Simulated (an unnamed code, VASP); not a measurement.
## HfMoC2: VASP beside the unnamed code

```
Hf Mo C
1.0
     3.26700   -0.04009    0.05179
    -0.04009    3.25460   -0.01129
     0.07279   -0.01586    4.50440
Hf Mo C
1 1 2
Direct
  0.01873 0.98019 0.98963
  0.52138 0.49563 0.50226
  0.99619 0.01838 0.46968
  0.47560 0.51983 0.03857
```

The cell comes from a database or a generator and needn't be the stable form of this composition.

Alike in both runs: task single point; functional PBE; k mesh 5 × 5 × 4; occupations fermi-dirac, width 0.1 eV; no spin polarisation.

```csv
,VASP,unnamed code
version,VASP 6.6.1,unnamed code
potentials or method,"VASP PAW PBE potentials, release 64 (Hf_pv, Mo_sv, C)","plane waves, PAW"
plane-wave cutoff (eV),520,540
valence electrons in the cell,32,48
```

|  | VASP | unnamed code | unnamed code less VASP |
| --- | --- | --- | --- |
| pressure (GPa) | -8.3 | -8.2 | +0.18 |
| largest component of the traceless stress (GPa) | 7.88 | 7.77 | -0.111 |
| rms of the force components (eV/Å) | 1.034 | 1.034 | -0.0002 |

Atom by atom the forces differ by 0.006 eV/Å (rms over components). With one functional, cell and mesh, what is left measures potentials, basis and numerics. The two sets of potentials don't hold the same shells in valence. The unnamed code warned: «stress_scf_threshold_loose».

Caveats: the k mesh is coarse (spacing up to 0.39 Å⁻¹), so the values aren't converged; forces of over 1 eV/Å show positions far from the minimum, so gaps and moduli don't describe the material at rest. The runs have no spin-orbit coupling, so splittings on Hf are missing.
